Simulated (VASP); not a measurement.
A run of VASP 6.6.1:

File INCAR:

```
SYSTEM = CuI
ALGO     = Normal         ! electronic algorithm
EDIFF    = 1E-8           ! SCF threshold, eV
ENCUT    = 390            ! plane-wave cutoff, eV
GGA      = PE             ! functional
IBRION   = 0              ! ionic algorithm
ISMEAR   = 0              ! smearing method
ISYM     = 0            
KPAR     = 2            
LASPH    = .TRUE.         ! aspherical terms in the spheres
LCHARG   = .FALSE.        ! write CHGCAR
LREAL    = .FALSE.        ! projectors in reciprocal space
LWAVE    = .FALSE.        ! write WAVECAR
NELMIN   = 4            
NSW      = 9              ! ionic steps
POTIM    = 1              ! step
PREC     = Accurate       ! precision mode
SIGMA    = 0.03           ! smearing width, eV
SMASS    = -2
```

File KPOINTS:

```
Automatic mesh
0
Gamma
  7 7 7
  0 0 0
```

POSCAR

```
CuI
1.0
    0.0000000000      2.8620890000      2.8620890000
    2.8620890000      0.0000000000      2.8620890000
    2.8620890000      2.8620890000      0.0000000000
I Cu
1 1
Direct
    0.4986538533      0.4986538533      0.4986538533
    0.0026883209      0.0026883209      0.0026883209

    0.0019263959   0.0019263959   0.0019263959
   -0.0038471068  -0.0038471068  -0.0038471068
```

Potentials or basis: VASP PAW PBE potentials, release 64 (I, Cu).

Launch:

```sh
$ cat potpaw_PBE.64/I/POTCAR potpaw_PBE.64/Cu/POTCAR > POTCAR
$ mpirun -np 2 vasp_std > vasp.out
```

Hardware: 2 MPI ranks on Intel(R) Xeon(R) Platinum 8488C (Sapphire Rapids), on a shared host.

Task: How long does it take, and how much memory?

Result: It took 110 s on 2 MPI ranks on Intel(R) Xeon(R) Platinum 8488C (Sapphire Rapids), on a shared host, peak memory 0.28 GiB a rank. Counts: scf iterations 55, k points 172, ion steps 9.
